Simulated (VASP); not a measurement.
# MgScAlO4 (R3m) in VASP: single point with r2SCAN

Aim: the single point of MgScAlO4 with r2SCAN.

All numbers are computed with VASP 6.6.1; they aren't measurements. Logs are shortened: lines on timing, memory, paths and dates and some standing lists are left out, and cuts for length are marked.

## (1) The cell of the first run

The structure is trigonal, space group R3m (No. 160). The conventional cell has a = 3.240 Å, b = 3.240 Å, c = 24.819 Å, α = 90.00°, β = 90.00°, γ = 120.00°. Within 2.6 Å of Mg (site symmetry 3m) lie 5 O at 1.95 to 2.38 Å. Within 2.9 Å of Sc (site symmetry 3m) lie 7 O at 2.13 to 2.89 Å. Within 2.5 Å of Al (site symmetry 3m) lie 5 O at 1.85 to 1.87 Å. Within 2.5 Å of O (site symmetry 3m) lie 3 Al at 1.87 Å and 1 Mg at 2.38 Å. O (site symmetry 3m) has 1 Al at 1.86 Å and 3 Mg at 1.95 Å within 2.5 Å. Within 2.6 Å of O (site symmetry 3m) lie 1 Mg at 1.98 Å and 3 Sc at 2.13 Å. Within 2.5 Å of O (site symmetry 3m) lie 1 Al at 1.85 Å and 3 Sc at 2.13 Å.

## (2) Single point, r2SCAN

POSCAR

```
MgScAlO4
1.0
    1.6201315883      0.9353834086      8.2728585926
   -1.6201315883      0.9353834086      8.2728585926
    0.0000000000     -1.8707668172      8.2728585926
Mg Sc Al O
1 1 1 4
Direct
    0.7830290065      0.7830290065      0.7830290065
    0.9955539209      0.9955539209      0.9955539209
    0.2131574801      0.2131574801      0.2131574801
    0.8789841164      0.8789841164      0.8789841164
    0.1380313748      0.1380313748      0.1380313748
    0.7033356881      0.7033356881      0.7033356881
    0.2876050732      0.2876050732      0.2876050732
```

INCAR.step1

```
SYSTEM = MgScAlO4
PREC = Accurate
ENCUT = 520
ISMEAR = 0
SIGMA = 0.02
LREAL = .FALSE.
LASPH = .TRUE.
NELM = 100
NBANDS = 29
GGA = PE
ALGO = Normal
EDIFF = 1E-4
LWAVE = .TRUE.
LCHARG = .FALSE.
```

INCAR.step2

```
SYSTEM = MgScAlO4
PREC = Accurate
ENCUT = 520
EDIFF = 1E-6
ISMEAR = 0
SIGMA = 0.02
LREAL = .FALSE.
LASPH = .TRUE.
NELM = 100
ALGO = Normal
ISIF = 2
LWAVE = .FALSE.
LCHARG = .FALSE.
METAGGA = R2SCAN
LMIXTAU = .TRUE.
NBANDS = 29
ISTART = 1
```

KPOINTS

```
Automatic mesh
0
G
  12 12 12
  0 0 0
```

Potentials or basis: VASP PAW PBE potentials, release 64 (Mg, Sc_sv, Al, O).

On the command line:

```
cat potpaw_PBE.64/Mg/POTCAR potpaw_PBE.64/Sc_sv/POTCAR potpaw_PBE.64/Al/POTCAR potpaw_PBE.64/O/POTCAR > POTCAR
cp INCAR.step1 INCAR
mpirun -np 1 vasp_std > vasp.out
cp INCAR.step2 INCAR
mpirun -np 1 vasp_std > vasp.out
```

OUTCAR:

```text
SYSTEM = MgScAlO4
   PREC = Accurate
   ENCUT = 520
   EDIFF = 1E-6
   ISMEAR = 0
   LREAL = .FALSE.
   LASPH = .TRUE.
   NELM = 100
   ISIF = 2
   METAGGA = R2SCAN
   ISTART = 1

 ion  position               nearest neighbor table
   1  0.783  0.783  0.783-   5 1.95   5 1.95   5 1.95   6 1.98   4 2.38   3 3.04   3 3.04   3 3.04
                             2 3.53   2 3.53   2 3.53
   2  0.996  0.996  0.996-   6 2.13   6 2.13   6 2.13   7 2.13   7 2.13   7 2.13   1 3.53   1 3.53
                             1 3.53
   3  0.213  0.213  0.213-   7 1.85   5 1.86   4 1.87   4 1.87   4 1.87   1 3.04   1 3.04   1 3.04

   4  0.879  0.879  0.879-   3 1.87   3 1.87   3 1.87   1 2.38
   5  0.138  0.138  0.138-   3 1.86   1 1.95   1 1.95   1 1.95
   6  0.703  0.703  0.703-   1 1.98   2 2.13   2 2.13   2 2.13
   7  0.288  0.288  0.288-   3 1.85   2 2.13   2 2.13   2 2.13

  LATTYP: Found a trigonal (rhomboedric) cell.
 ALAT       =     8.4817426144
 COS(alpha) =     0.9270273032

  Lattice vectors:

 A1 = (   1.6201315883,   0.9353834086,   8.2728585926)
 A2 = (  -1.6201315883,   0.9353834086,   8.2728585926)
 A3 = (   0.0000000000,  -1.8707668172,   8.2728585926)

Analysis of symmetry for initial positions (statically):
=====================================================================
 Subroutine PRICEL returns:
 Original cell was already a primitive cell.

 Routine SETGRP: Setting up the symmetry group for a
 trigonal (rhombohedral) supercell.

 Subroutine GETGRP returns: Found  6 space group operations
 (whereof  6 operations were pure point group operations)
 out of a pool of 12 trial point group operations.

The static configuration has the point symmetry C_3v.

Analysis of symmetry for dynamics (positions and initial velocities):
=====================================================================
 Subroutine PRICEL returns:
 Original cell was already a primitive cell.

 Routine SETGRP: Setting up the symmetry group for a
 trigonal (rhombohedral) supercell.

 Subroutine GETGRP returns: Found  6 space group operations
 (whereof  6 operations were pure point group operations)
 out of a pool of 12 trial point group operations.

The dynamic configuration has the point symmetry C_3v.

 Subroutine INISYM returns: Found  6 space group operations
 (whereof  6 operations are pure point group operations),
 and found     1 'primitive' translations

----------------------------------------------------------------------------------------

                                     Primitive cell

  volume of cell :      75.2223

  direct lattice vectors                    reciprocal lattice vectors
     1.620131588  0.935383409  8.272858593     0.308616907  0.178180054  0.040292401
    -1.620131588  0.935383409  8.272858593    -0.308616907  0.178180054  0.040292401
     0.000000000 -1.870766817  8.272858593     0.000000000 -0.356360109  0.040292401

  length of vectors
     8.481742614  8.481742614  8.481742614     0.358630736  0.358630736  0.358630736

  position of ions in fractional coordinates (direct lattice)
     0.783029007  0.783029007  0.783029007
     0.995553921  0.995553921  0.995553921
     0.213157480  0.213157480  0.213157480
     0.878984116  0.878984116  0.878984116
     0.138031375  0.138031375  0.138031375
     0.703335688  0.703335688  0.703335688
     0.287605073  0.287605073  0.287605073

  ion indices of the primitive-cell ions
   primitive index   ion index
                 1           1
                 2           2
                 3           3
                 4           4
                 5           5
                 6           6
                 7           7

----------------------------------------------------------------------------------------

 KPOINTS: Automatic mesh

Automatic generation of k-mesh.
 Grid dimensions read from file:
 generate k-points for:   12   12   12

 Generating k-lattice:

  Cartesian coordinates                     Fractional coordinates (reciprocal lattice)
     0.025718076  0.014848338  0.003357700     0.083333333  0.000000000  0.000000000
    -0.025718076  0.014848338  0.003357700     0.000000000  0.083333333  0.000000000
     0.000000000 -0.029696676  0.003357700     0.000000000  0.000000000  0.083333333

  Length of vectors
     0.029885895  0.029885895  0.029885895

  Shift w.r.t. Gamma in fractional coordinates (k-lattice)
     0.000000000  0.000000000  0.000000000

 Subroutine IBZKPT returns following result:
 ===========================================

 Found    189 irreducible k-points:

 Following reciprocal coordinates:
            Coordinates               Weight
  0.000000  0.000000  0.000000      1.000000
  0.083333 -0.000000  0.000000      6.000000
  0.166667 -0.000000  0.000000      6.000000
  0.250000 -0.000000  0.000000      6.000000
  0.333333 -0.000000  0.000000      6.000000
  0.416667 -0.000000  0.000000      6.000000
[... 16 lines left out ...]
  0.500000  0.166667  0.000000     12.000000
 -0.416667  0.166667  0.000000     12.000000
 [... further k-points ...]
   k-points           NKPTS =    189   k-points in BZ     NKDIM =    189   number of bands    NBANDS=     29
   number of dos      NEDOS =    301   number of ions     NIONS =      7
   total plane-waves  NPLWV = 262144
   dimension x,y,z NGX =    64 NGY =   64 NGZ =   64
   dimension x,y,z NGXF=   128 NGYF=  128 NGZF=  128
   ions per type =               1   1   1   4
   NGX,Y,Z   is equivalent  to a cutoff of  12.54, 12.54, 12.54 a.u.
   NGXF,Y,Z  is equivalent  to a cutoff of  25.09, 25.09, 25.09 a.u.
 SYSTEM =  MgScAlO4
   PREC   = accura    normal or accurate (medium, high low for compatibility)
   ISTART =      1    job   : 0-new  1-cont  2-samecut
   ICHARG =      0    charge: 1-file 2-atom 10-const
   ISPIN  =      1    spin polarized calculation?
   LNONCOLLINEAR =      F non collinear calculations
   LSORBIT =      F    spin-orbit coupling
   LASPH  =      T    aspherical Exc in radial PAW
   ENCUT  =  520.0 eV  38.22 Ry    6.18 a.u.  15.77 15.77 15.77*2*pi/ulx,y,z
   NELM   =    100;   NELMIN=  2; NELMDL=  0     # of ELM steps
   EDIFF  = 0.1E-05   stopping-criterion for ELM
   LREAL  =      F    real-space projection
[... 7 lines left out ...]
   TEBEG  =    0.0;   TEEND  =   0.0 temperature during run
   PSTRESS=    0.0 pullay stress
   NELECT =      40.0000    total number of electrons
   NUPDOWN=      -1.0000    fix difference up-down
   EMIN   =  10.00;   EMAX   =-10.00  energy-range for DOS
   EFERMI =   0.00;   METHOD = LEGACY
   ISMEAR =     0;   SIGMA  =   0.02  broadening in eV -4-tet -1-fermi 0-gaus
   EFERMI_NEDOS =   21; number of points for ismear=-14 and -15
   IALGO  =     38    algorithm
   IMIX   =      4    mixing-type and parameters
     AMIX     =   0.40;   BMIX     =  1.00
     AMIX_MAG =   1.60;   BMIX_MAG =  1.00
  volume/ion in A,a.u.               =      10.75        72.52
  Fermi-wavevector in a.u.,A,eV,Ry     =   1.326313  2.506367 23.934078  1.759105
  Thomas-Fermi vector in A             =   2.455709
   LORBIT       =      0    0 simple, 1 ext, 2 COOP (PROOUT), +10 PAW based schemes
   METAGGA = R2SCAN    functional components
   LHFCALC =     F    Hartree Fock is set to
   AEXX    =    0.0000 exact exchange contribution
   IVDW    =     0    specifies the selected vdW correction
   LEPSILON=     F    determine dielectric tensor
   LRPA    =     F    only Hartree local field effects (RPA)
 non-spin polarized calculation
 Gauss-broadening in eV      SIGMA  =   0.02
  energy-cutoff  :      520.00
  volume of cell :       75.22
 maximum number of plane-waves:      2060
   NGX = 31   NGY = 31   NGZ = 31

 number of electron      40.0000000 magnetization

 Free energy of the ion-electron system (eV)
  ---------------------------------------------------
  ext. energy  EPLUGINS =         0.00000000
  ---------------------------------------------------
  free energy    TOTEN  =       -69.98453416 eV

  energy without entropy =      -69.98453416  energy(sigma->0) =      -69.98453416

 E-fermi :   3.0951     XC(G=0): -11.3003

 val. band max:        2.8838533195   @ k =  -0.1667   0.4167   0.0833
 cond. band min:       7.9864270737   @ k =   0.0000   0.0000   0.0000
 fundamental gap:      5.1025737542
 Fermi energy:         3.0950586013

 k-point     1 :       0.0000    0.0000    0.0000
  band No.  band energies     occupation
      1     -46.0964      2.00000
      2     -23.9365      2.00000
      3     -23.5519      2.00000
      4     -23.5519      2.00000
      5     -16.3246      2.00000
      6     -14.7141      2.00000
[... 21 lines left out ...]
     28      12.5901      0.00000
     29      13.6492      0.00000

 k-point     2 :       0.0833   -0.0000    0.0000
  band No.  band energies     occupation
      1     -46.0927      2.00000
      2     -23.9256      2.00000
      3     -23.5941      2.00000
      4     -23.5584      2.00000
      5     -16.2744      2.00000
      6     -14.6635      2.00000
[... 21 lines left out ...]
     28      12.7348      0.00000
     29      13.9543      0.00000

 k-point     3 :       0.1667   -0.0000    0.0000
  band No.  band energies     occupation
      1     -46.0825      2.00000
      2     -23.8963      2.00000
      3     -23.7062      2.00000
      4     -23.5764      2.00000
      5     -16.1334      2.00000
      6     -14.5366      2.00000
[... 21 lines left out ...]
     28      13.1440      0.00000
     29      14.5893      0.00000

 k-point     4 :       0.2500   -0.0000    0.0000
  band No.  band energies     occupation
      1     -46.0685      2.00000
      2     -23.8809      2.00000
      3     -23.8283      2.00000
      4     -23.6009      2.00000
      5     -15.9275      2.00000
      6     -14.3993      2.00000
[... 21 lines left out ...]
     28      13.6310      0.00000
     29      14.7275      0.00000

 k-point     5 :       0.3333   -0.0000    0.0000
  band No.  band energies     occupation
      1     -46.0544      2.00000
      2     -24.0061      2.00000
      3     -23.8033      2.00000
      4     -23.6252      2.00000
      5     -15.6985      2.00000
      6     -14.3171      2.00000
[... 21 lines left out ...]
     28      13.8924      0.00000
     29      14.6649      0.00000
[... 510 lines left out ...]
     28      13.8802      0.00000
     29      14.9049      0.00000

 k-point    22 :       0.4167    0.1667    0.0000
  band No.  band energies     occupation
      1     -46.0493      2.00000
      2     -23.9939      2.00000
      3     -23.8015      2.00000
      4     -23.6888      2.00000
      5     -15.6080      2.00000
      6     -14.2671      2.00000
[... 21 lines left out ...]
     28      14.2446      0.00000
     29      14.7805      0.00000

 k-point    23 :       0.5000    0.1667    0.0000
  band No.  band energies     occupation
      1     -46.0404      2.00000
      2     -24.0609      2.00000
      3     -23.7732      2.00000
      4     -23.7277      2.00000
      5     -15.4337      2.00000
      6     -14.2688      2.00000
[... 21 lines left out ...]
     28      14.2823      0.00000
     29      14.8094      0.00000

 k-point    24 :      -0.4167    0.1667    0.0000
  band No.  band energies     occupation
      1     -46.0371      2.00000
      2     -24.0849      2.00000
      3     -23.7546      2.00000
      4     -23.7504      2.00000
      5     -15.3625      2.00000
      6     -14.3004      2.00000
[... 21 lines left out ...]
     28      14.1880      0.00000
     29      14.9224      0.00000

 [... further k-points ...]
[... 5 lines left out ...]
  --------------------------------------------------------------------------------------
  -------------------------------------------------------------------------------------
  Total        0.2391358      0.2391358      0.0934842      0.0000000      0.0000000      0.0000000
  in kB        5.0934062      5.0934062      1.9911400      0.0000000      0.0000000      0.0000000
  external PRESSURE =       4.0593175 kB  Pullay stress =       0.0000000 kB

 VOLUME and BASIS-vectors are now :
 -----------------------------------------------------------------------------
  energy-cutoff  :      520.00
  volume of cell :       75.22
      direct lattice vectors                 reciprocal lattice vectors
     1.620131588  0.935383409  8.272858593     0.308616907  0.178180054  0.040292401
    -1.620131588  0.935383409  8.272858593    -0.308616907  0.178180054  0.040292401
     0.000000000 -1.870766817  8.272858593     0.000000000 -0.356360109  0.040292401

 POSITION                                       TOTAL-FORCE (eV/Angst)
 -----------------------------------------------------------------------------------
      0.00000      0.00000     19.43366         0.000000     -0.000000     -0.015442
      0.00000      0.00000     24.70823         0.000000     -0.000000      0.008242
      0.00000      0.00000      5.29027         0.000000     -0.000000      0.018356
      0.00000      0.00000     21.81513         0.000000     -0.000000     -0.018185
      0.00000      0.00000      3.42574         0.000000     -0.000000     -0.009940
      0.00000      0.00000     17.45579         0.000000     -0.000000      0.130059
      0.00000      0.00000      7.13795         0.000000      0.000000     -0.113091
 -----------------------------------------------------------------------------------
    total drift:                                0.000000     -0.000000      0.011313

  FREE ENERGIE OF THE ION-ELECTRON SYSTEM (eV)
  ---------------------------------------------------
  free  energy   TOTEN  =       -69.9845341567 eV

  energy  without entropy=      -69.9845341567  energy(sigma->0) =      -69.98453416
```

Wall time 62 min (1 thread of Intel Xeon 6975P-C (Granite Rapids), shared host); peak memory 0.93 GiB.

Results:

```yaml
Free_energy: -69.9845 eV
Pressure: 0.4 GPa
Largest_force: 0.130 eV/Å
Band_gap_on_the_k_mesh: 5.10 eV (least direct gap 5.13 eV)
```

Forces on the atoms (eV/Å):
```
Mg   0.000  0.000 -0.015
Sc   0.000  0.000  0.008
Al   0.000  0.000  0.018
O    0.000  0.000 -0.018
O    0.000  0.000 -0.010
O    0.000  0.000  0.130
O    0.000  0.000 -0.113
```

Levels at points of the mesh, in eV from the valence-band top:
```tsv
k point	band 17	band 18	band 19	band 20	band 21	band 22	band 23	band 24
(0.00, 0.00, 0.00)	-0.95	-0.27	-0.27	-0.03	5.10	5.53	5.53	6.17
(0.50, 0.00, 0.00)	-1.30	-1.10	-0.73	-0.28	5.11	6.26	6.68	7.84
(0.50, 0.50, 0.00)	-1.00	-0.98	-0.92	-0.49	5.11	6.29	6.68	7.77
(0.50, 0.50, 0.50)	-0.93	-0.63	-0.29	-0.29	5.53	5.53	5.60	6.18
```

Caveat: the PAW data sets were made with another functional, which shifts forces and pressure a little. A k mesh can miss the band edges.
